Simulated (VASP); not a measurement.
# MgCd3 (Pm-3m) in VASP: a series of runs

One crystal, MgCd3, is run at these levels: r2SCAN; tasks: single point.

Everything below comes from runs of VASP 6.6.1. Logs are shortened: lines on timing, memory, paths and dates and some standing lists are left out, and cuts for length are marked.

**1. Starting point**

Symmetry: Pm-3m, No. 221, cubic system. Conventional cell: a = 4.397 Å, b = 4.397 Å, c = 4.397 Å, α = 90.00°, β = 90.00°, γ = 90.00°. Around Mg (site symmetry m-3m) lie 12 Cd at 3.11 Å. Cd (site symmetry 4/mmm) is surrounded by 4 Mg at 3.11 Å and 8 Cd at 3.11 Å.

The cell comes from a database or a generator and needn't be the stable form of this composition.

**2. Single point, r2SCAN**

Contents of POSCAR:

```
MgCd3
1.0
    4.3970315251      0.0000000000      0.0000000000
    0.0000000000      4.3970315251      0.0000000000
    0.0000000000      0.0000000000      4.3970315251
Mg Cd
1 3
Direct
    0.0000000000      0.0000000000      0.0000000000
    0.5000000000      0.5000000000      0.0000000000
    0.5000000000      0.0000000000      0.5000000000
    0.0000000000      0.5000000000      0.5000000000
```

Contents of INCAR.step1:

```
SYSTEM = MgCd3
  PREC = Accurate
  ENCUT = 520
  ISMEAR = 0
  SIGMA = 0.1
  LREAL = .FALSE.
  LASPH = .TRUE.
  NELM = 100
  NBANDS = 27
  GGA = PE
  ALGO = Normal
  EDIFF = 1E-4
  LWAVE = .TRUE.
  LCHARG = .FALSE.
```

Contents of INCAR.step2:

```
SYSTEM = MgCd3
  PREC = Accurate
  ENCUT = 520
  EDIFF = 1E-7
  ISMEAR = 0
  SIGMA = 0.1
  LREAL = .FALSE.
  LASPH = .TRUE.
  NELM = 100
  ALGO = Normal
  ISIF = 2
  LWAVE = .FALSE.
  LCHARG = .TRUE.
  METAGGA = R2SCAN
  LMIXTAU = .TRUE.
  LELF = .TRUE.
  LVHAR = .TRUE.
  NBANDS = 27
  ISTART = 1
```

Contents of KPOINTS:

```
regular mesh
0
G
  10 10 10
  0 0 0
```

Potentials or basis: VASP PAW PBE potentials, release 64 (Mg, Cd).

Run with:

```
cat potpaw_PBE.64/Mg/POTCAR potpaw_PBE.64/Cd/POTCAR > POTCAR
cp INCAR.step1 INCAR
mpirun -np 1 vasp_std > vasp.out
cp INCAR.step2 INCAR
mpirun -np 1 vasp_std > vasp.out
```

OUTCAR:

```text
SYSTEM = MgCd3
   PREC = Accurate
   ENCUT = 520
   EDIFF = 1E-7
   ISMEAR = 0
   LREAL = .FALSE.
   LASPH = .TRUE.
   NELM = 100
   ISIF = 2
   METAGGA = R2SCAN
   ISTART = 1

 ion  position               nearest neighbor table
   1  0.000  0.000  0.000-   2 3.11   3 3.11   4 3.11   3 3.11   4 3.11   2 3.11   4 3.11   4 3.11
                             2 3.11   3 3.11   3 3.11   2 3.11
   2  0.500  0.500  0.000-   1 3.11   3 3.11   4 3.11   3 3.11   4 3.11   1 3.11   3 3.11   3 3.11
                             1 3.11   4 3.11   4 3.11   1 3.11
   3  0.500  0.000  0.500-   1 3.11   2 3.11   4 3.11   1 3.11   2 3.11   2 3.11   4 3.11   2 3.11
                             1 3.11   4 3.11   1 3.11   4 3.11
   4  0.000  0.500  0.500-   1 3.11   2 3.11   3 3.11   1 3.11   2 3.11   1 3.11   3 3.11   1 3.11
                             2 3.11   3 3.11   2 3.11   3 3.11

  LATTYP: Found a simple cubic cell.
 ALAT       =     4.3970315251

  Lattice vectors:

 A1 = (   4.3970315251,   0.0000000000,   0.0000000000)
 A2 = (   0.0000000000,   4.3970315251,   0.0000000000)
 A3 = (   0.0000000000,   0.0000000000,   4.3970315251)

Analysis of symmetry for initial positions (statically):
=====================================================================
 Subroutine PRICEL returns:
 Original cell was already a primitive cell.

 Routine SETGRP: Setting up the symmetry group for a
 simple cubic supercell.

 Subroutine GETGRP returns: Found 48 space group operations
 (whereof 48 operations were pure point group operations)
 out of a pool of 48 trial point group operations.

The static configuration has the point symmetry O_h .

Analysis of symmetry for dynamics (positions and initial velocities):
=====================================================================
 Subroutine PRICEL returns:
 Original cell was already a primitive cell.

 Routine SETGRP: Setting up the symmetry group for a
 simple cubic supercell.

 Subroutine GETGRP returns: Found 48 space group operations
 (whereof 48 operations were pure point group operations)
 out of a pool of 48 trial point group operations.

The dynamic configuration has the point symmetry O_h .

 Subroutine INISYM returns: Found 48 space group operations
 (whereof 48 operations are pure point group operations),
 and found     1 'primitive' translations

----------------------------------------------------------------------------------------

                                     Primitive cell

  volume of cell :      85.0117

  direct lattice vectors                    reciprocal lattice vectors
     4.397031525  0.000000000  0.000000000     0.227426161  0.000000000  0.000000000
     0.000000000  4.397031525  0.000000000     0.000000000  0.227426161  0.000000000
     0.000000000  0.000000000  4.397031525     0.000000000  0.000000000  0.227426161

  length of vectors
     4.397031525  4.397031525  4.397031525     0.227426161  0.227426161  0.227426161

  position of ions in fractional coordinates (direct lattice)
     0.000000000  0.000000000  0.000000000
     0.500000000  0.500000000  0.000000000
     0.500000000  0.000000000  0.500000000
     0.000000000  0.500000000  0.500000000

  ion indices of the primitive-cell ions
   primitive index   ion index
                 1           1
                 2           2
                 3           3
                 4           4

----------------------------------------------------------------------------------------

 KPOINTS: regular mesh

Automatic generation of k-mesh.
 Grid dimensions read from file:
 generate k-points for:   10   10   10

 Generating k-lattice:

  Cartesian coordinates                     Fractional coordinates (reciprocal lattice)
     0.022742616  0.000000000  0.000000000     0.100000000  0.000000000  0.000000000
     0.000000000  0.022742616  0.000000000     0.000000000  0.100000000  0.000000000
     0.000000000  0.000000000  0.022742616     0.000000000  0.000000000  0.100000000

  Length of vectors
     0.022742616  0.022742616  0.022742616

  Shift w.r.t. Gamma in fractional coordinates (k-lattice)
     0.000000000  0.000000000  0.000000000

 Subroutine IBZKPT returns following result:
 ===========================================

 Found     56 irreducible k-points:

 Following reciprocal coordinates:
            Coordinates               Weight
  0.000000  0.000000  0.000000      1.000000
  0.100000  0.000000  0.000000      6.000000
  0.200000  0.000000  0.000000      6.000000
  0.300000  0.000000  0.000000      6.000000
  0.400000  0.000000  0.000000      6.000000
  0.500000  0.000000  0.000000      3.000000
[... 16 lines left out ...]
  0.200000  0.100000  0.100000     24.000000
  0.300000  0.100000  0.100000     24.000000
 [... further k-points ...]
   k-points           NKPTS =     56   k-points in BZ     NKDIM =     56   number of bands    NBANDS=     27
   number of dos      NEDOS =    301   number of ions     NIONS =      4
   total plane-waves  NPLWV =  46656
   dimension x,y,z NGX =    36 NGY =   36 NGZ =   36
   dimension x,y,z NGXF=    72 NGYF=   72 NGZF=   72
   ions per type =               1   3
   NGX,Y,Z   is equivalent  to a cutoff of  13.61, 13.61, 13.61 a.u.
   NGXF,Y,Z  is equivalent  to a cutoff of  27.22, 27.22, 27.22 a.u.
 SYSTEM =  MgCd3
   PREC   = accura    normal or accurate (medium, high low for compatibility)
   ISTART =      1    job   : 0-new  1-cont  2-samecut
   ICHARG =      0    charge: 1-file 2-atom 10-const
   ISPIN  =      1    spin polarized calculation?
   LNONCOLLINEAR =      F non collinear calculations
   LSORBIT =      F    spin-orbit coupling
   LASPH  =      T    aspherical Exc in radial PAW
   ENCUT  =  520.0 eV  38.22 Ry    6.18 a.u.   8.18  8.18  8.18*2*pi/ulx,y,z
   NELM   =    100;   NELMIN=  2; NELMDL=  0     # of ELM steps
   EDIFF  = 0.1E-06   stopping-criterion for ELM
   LREAL  =      F    real-space projection
   EDIFFG = 0.1E-05   stopping-criterion for IOM
   NSW    =      0    number of steps for IOM
   IBRION =     -1    ionic relax: 0-MD 1-quasi-New 2-CG
   NFREE  =      0    steps in history (QN), initial steepest desc. (CG)
   ISIF   =      2    stress and relaxation
   ISYM   =      2    0-nonsym 1-usesym 2-fastsym
   POTIM  = 0.5000    time-step for ionic-motion
   TEBEG  =    0.0;   TEEND  =   0.0 temperature during run
   PSTRESS=    0.0 pullay stress
   NELECT =      38.0000    total number of electrons
   NUPDOWN=      -1.0000    fix difference up-down
   EMIN   =  10.00;   EMAX   =-10.00  energy-range for DOS
   EFERMI =   0.00;   METHOD = LEGACY
   ISMEAR =     0;   SIGMA  =   0.10  broadening in eV -4-tet -1-fermi 0-gaus
   EFERMI_NEDOS =   21; number of points for ismear=-14 and -15
   IALGO  =     38    algorithm
   IMIX   =      4    mixing-type and parameters
     AMIX     =   0.40;   BMIX     =  1.00
     AMIX_MAG =   1.60;   BMIX_MAG =  1.00
  volume/ion in A,a.u.               =      21.25       143.42
  Fermi-wavevector in a.u.,A,eV,Ry     =   1.251727  2.365422 21.317903  1.566822
  Thomas-Fermi vector in A             =   2.385661
   LORBIT       =      0    0 simple, 1 ext, 2 COOP (PROOUT), +10 PAW based schemes
   METAGGA = R2SCAN    functional components
   LHFCALC =     F    Hartree Fock is set to
   AEXX    =    0.0000 exact exchange contribution
   IVDW    =     0    specifies the selected vdW correction
   LEPSILON=     F    determine dielectric tensor
   LRPA    =     F    only Hartree local field effects (RPA)
 non-spin polarized calculation
 Gauss-broadening in eV      SIGMA  =   0.10
  energy-cutoff  :      520.00
  volume of cell :       85.01
 maximum number of plane-waves:      2320
 NGX is ok and might be reduce to    36
   NGX = 17   NGY = 17   NGZ = 17

 number of electron      37.9999993 magnetization

 Free energy of the ion-electron system (eV)
  ---------------------------------------------------
  ext. energy  EPLUGINS =         0.00000000
  ---------------------------------------------------
  free energy    TOTEN  =       -64.66705506 eV

  energy without entropy =      -64.66142091  energy(sigma->0) =      -64.66423799

 E-fermi :   3.0546     XC(G=0): -11.3284

 val. band max:        3.0394300126   @ k =   0.5000   0.5000   0.3000
 cond. band min:       3.0581589814   @ k =   0.4000   0.4000   0.2000
 fundamental gap:      0.0187289688
 Fermi energy:         3.0546195534

 k-point     1 :       0.0000    0.0000    0.0000
  band No.  band energies     occupation
      1      -7.1691      2.00000
      2      -7.0326      2.00000
      3      -7.0326      2.00000
      4      -7.0326      2.00000
      5      -6.7772      2.00000
      6      -6.7772      2.00000
[... 19 lines left out ...]
     26      10.4541      0.00000
     27      10.4541      0.00000

 k-point     2 :       0.1000    0.0000    0.0000
  band No.  band energies     occupation
      1      -7.1424      2.00000
      2      -7.0241      2.00000
      3      -7.0081      2.00000
      4      -7.0081      2.00000
      5      -6.7705      2.00000
      6      -6.7511      2.00000
[... 19 lines left out ...]
     26      10.0713      0.00000
     27      10.5653      0.00000

 k-point     3 :       0.2000    0.0000    0.0000
  band No.  band energies     occupation
      1      -7.0670      2.00000
      2      -7.0009      2.00000
      3      -6.9359      2.00000
      4      -6.9359      2.00000
      5      -6.7536      2.00000
      6      -6.6771      2.00000
[... 19 lines left out ...]
     26       9.2681      0.00000
     27      10.8966      0.00000

 k-point     4 :       0.3000    0.0000    0.0000
  band No.  band energies     occupation
      1      -6.9699      2.00000
      2      -6.9608      2.00000
      3      -6.8213      2.00000
      4      -6.8213      2.00000
      5      -6.7280      2.00000
      6      -6.5694      2.00000
[... 19 lines left out ...]
     26       9.6991      0.00000
     27      11.4341      0.00000
[... 516 lines left out ...]
      4      -6.9666      2.00000
      5      -6.7258      2.00000
      6      -6.7258      2.00000
[... 19 lines left out ...]
     26      10.7700      0.00000
     27      10.7700      0.00000

 k-point    23 :       0.2000    0.1000    0.1000
  band No.  band energies     occupation
      1      -7.0338      2.00000
      2      -6.9645      2.00000
      3      -6.9047      2.00000
      4      -6.9031      2.00000
      5      -6.7057      2.00000
      6      -6.6490      2.00000
[... 19 lines left out ...]
     26      10.3142      0.00000
     27      10.4477      0.00000

 k-point    24 :       0.3000    0.1000    0.1000
  band No.  band energies     occupation
      1      -6.9603      2.00000
      2      -6.9071      2.00000
      3      -6.8030      2.00000
      4      -6.7979      2.00000
      5      -6.6783      2.00000
      6      -6.5407      2.00000
[... 19 lines left out ...]
     26       9.5098      0.00000
     27       9.9981      0.00000

 [... further k-points ...]

------------------------ aborting loop because EDIFF is reached ----------------------------------------

  FORCE on cell =-STRESS in cart. coord.  units (eV):
  Direction    XX          YY          ZZ          XY          YZ          ZX
  --------------------------------------------------------------------------------------
  -------------------------------------------------------------------------------------
  Total        0.0393149      0.0393149      0.0393149     -0.0000000     -0.0000000     -0.0000000
  in kB        0.7409500      0.7409500      0.7409500     -0.0000000     -0.0000000     -0.0000000
  external PRESSURE =       0.7409500 kB  Pullay stress =       0.0000000 kB

 VOLUME and BASIS-vectors are now :
 -----------------------------------------------------------------------------
  energy-cutoff  :      520.00
  volume of cell :       85.01
      direct lattice vectors                 reciprocal lattice vectors
     4.397031525  0.000000000  0.000000000     0.227426161  0.000000000  0.000000000
     0.000000000  4.397031525  0.000000000     0.000000000  0.227426161  0.000000000
     0.000000000  0.000000000  4.397031525     0.000000000  0.000000000  0.227426161

 POSITION                                       TOTAL-FORCE (eV/Angst)
 -----------------------------------------------------------------------------------
      0.00000      0.00000      0.00000         0.000000      0.000000      0.000000
      2.19852      2.19852      0.00000         0.000000      0.000000      0.000000
      2.19852      0.00000      2.19852         0.000000      0.000000      0.000000
      0.00000      2.19852      2.19852         0.000000      0.000000      0.000000
 -----------------------------------------------------------------------------------
    total drift:                                0.000000      0.000000      0.000000

  FREE ENERGIE OF THE ION-ELECTRON SYSTEM (eV)
  ---------------------------------------------------
  free  energy   TOTEN  =       -64.6670550630 eV

  energy  without entropy=      -64.6614209119  energy(sigma->0) =      -64.66423799
```

It took 2.6 min on 1 thread of Intel Xeon 6975P-C (Granite Rapids), shared host; peak memory 0.29 GiB.

What came out:

| Quantity | Value |
| --- | --- |
| Free energy | -64.6671 eV |
| Pressure | 0.1 GPa |
| Band gap on the k mesh | none (metal or under the smearing width) |

Caveat: the PAW data sets were made with another functional, which shifts forces and pressure a little.

**3. Single point, r2SCAN**

POSCAR is that of step 2.

Contents of INCAR.step1:

```
SYSTEM = MgCd3
PREC = Accurate ; ENCUT = 520
ISMEAR = 0 ; SIGMA = 0.1
LREAL = .False. ; LASPH = .True.
NELM = 100 ; NBANDS = 27
GGA = PE ; ALGO = Normal
EDIFF = 1E-4 ; LWAVE = .True.
LCHARG = .False.
```

Contents of INCAR.step2:

```
SYSTEM = MgCd3
PREC = Accurate ; ENCUT = 520
EDIFF = 1E-7 ; ISMEAR = 0
SIGMA = 0.1 ; LREAL = .False.
LASPH = .True. ; NELM = 100
ALGO = Normal ; ISIF = 2
LWAVE = .False. ; LCHARG = .True.
METAGGA = R2SCAN ; LMIXTAU = .True.
LELF = .True. ; LVHAR = .True.
NBANDS = 27 ; ISTART = 1
```

Contents of KPOINTS:

```
Automatic mesh
0
Gamma
  10 10 10
  0 0 0
```

Potentials or basis: VASP PAW PBE potentials, release 64 (Mg, Cd).

Run with:

```
cat potpaw_PBE.64/Mg/POTCAR potpaw_PBE.64/Cd/POTCAR > POTCAR
cp INCAR.step1 INCAR
mpirun -np 1 vasp_std > vasp.out
cp INCAR.step2 INCAR
mpirun -np 1 vasp_std > vasp.out
```

It took 2.6 min on 1 thread of Intel Xeon 6975P-C (Granite Rapids), shared host; peak memory 0.28 GiB.

Results (log left out):

```yaml
Free_energy: -64.6671 eV
Pressure: 0.1 GPa
Band_gap_on_the_k_mesh: none (metal or under the smearing width)
```

Levels at points of the mesh, in eV from the Fermi level:
| k point | band 15 | band 16 | band 17 | band 18 | band 19 | band 20 | band 21 | band 22 | band 23 | band 24 |
| --- | --- | --- | --- | --- | --- | --- | --- | --- | --- | --- |
| (0.00, 0.00, 0.00) | -8.62 | -8.62 | -0.87 | -0.87 | -0.87 | 0.98 | 0.98 | 2.92 | 7.40 | 7.40 |
| (0.50, 0.00, 0.00) | -8.62 | -6.86 | -6.55 | 1.57 | 1.57 | 2.28 | 2.28 | 2.51 | 2.80 | 3.39 |
| (0.50, 0.50, 0.00) | -9.10 | -4.78 | -4.27 | -4.27 | -3.69 | 3.83 | 3.83 | 4.90 | 4.92 | 5.02 |
| (0.50, 0.50, 0.50) | -8.73 | -2.53 | -2.53 | -2.53 | -2.44 | -1.80 | -1.80 | -1.80 | 0.33 | 13.44 |

Caveat: the PAW data sets were made with another functional, which shifts forces and pressure a little.

[end of part 1 of 2]
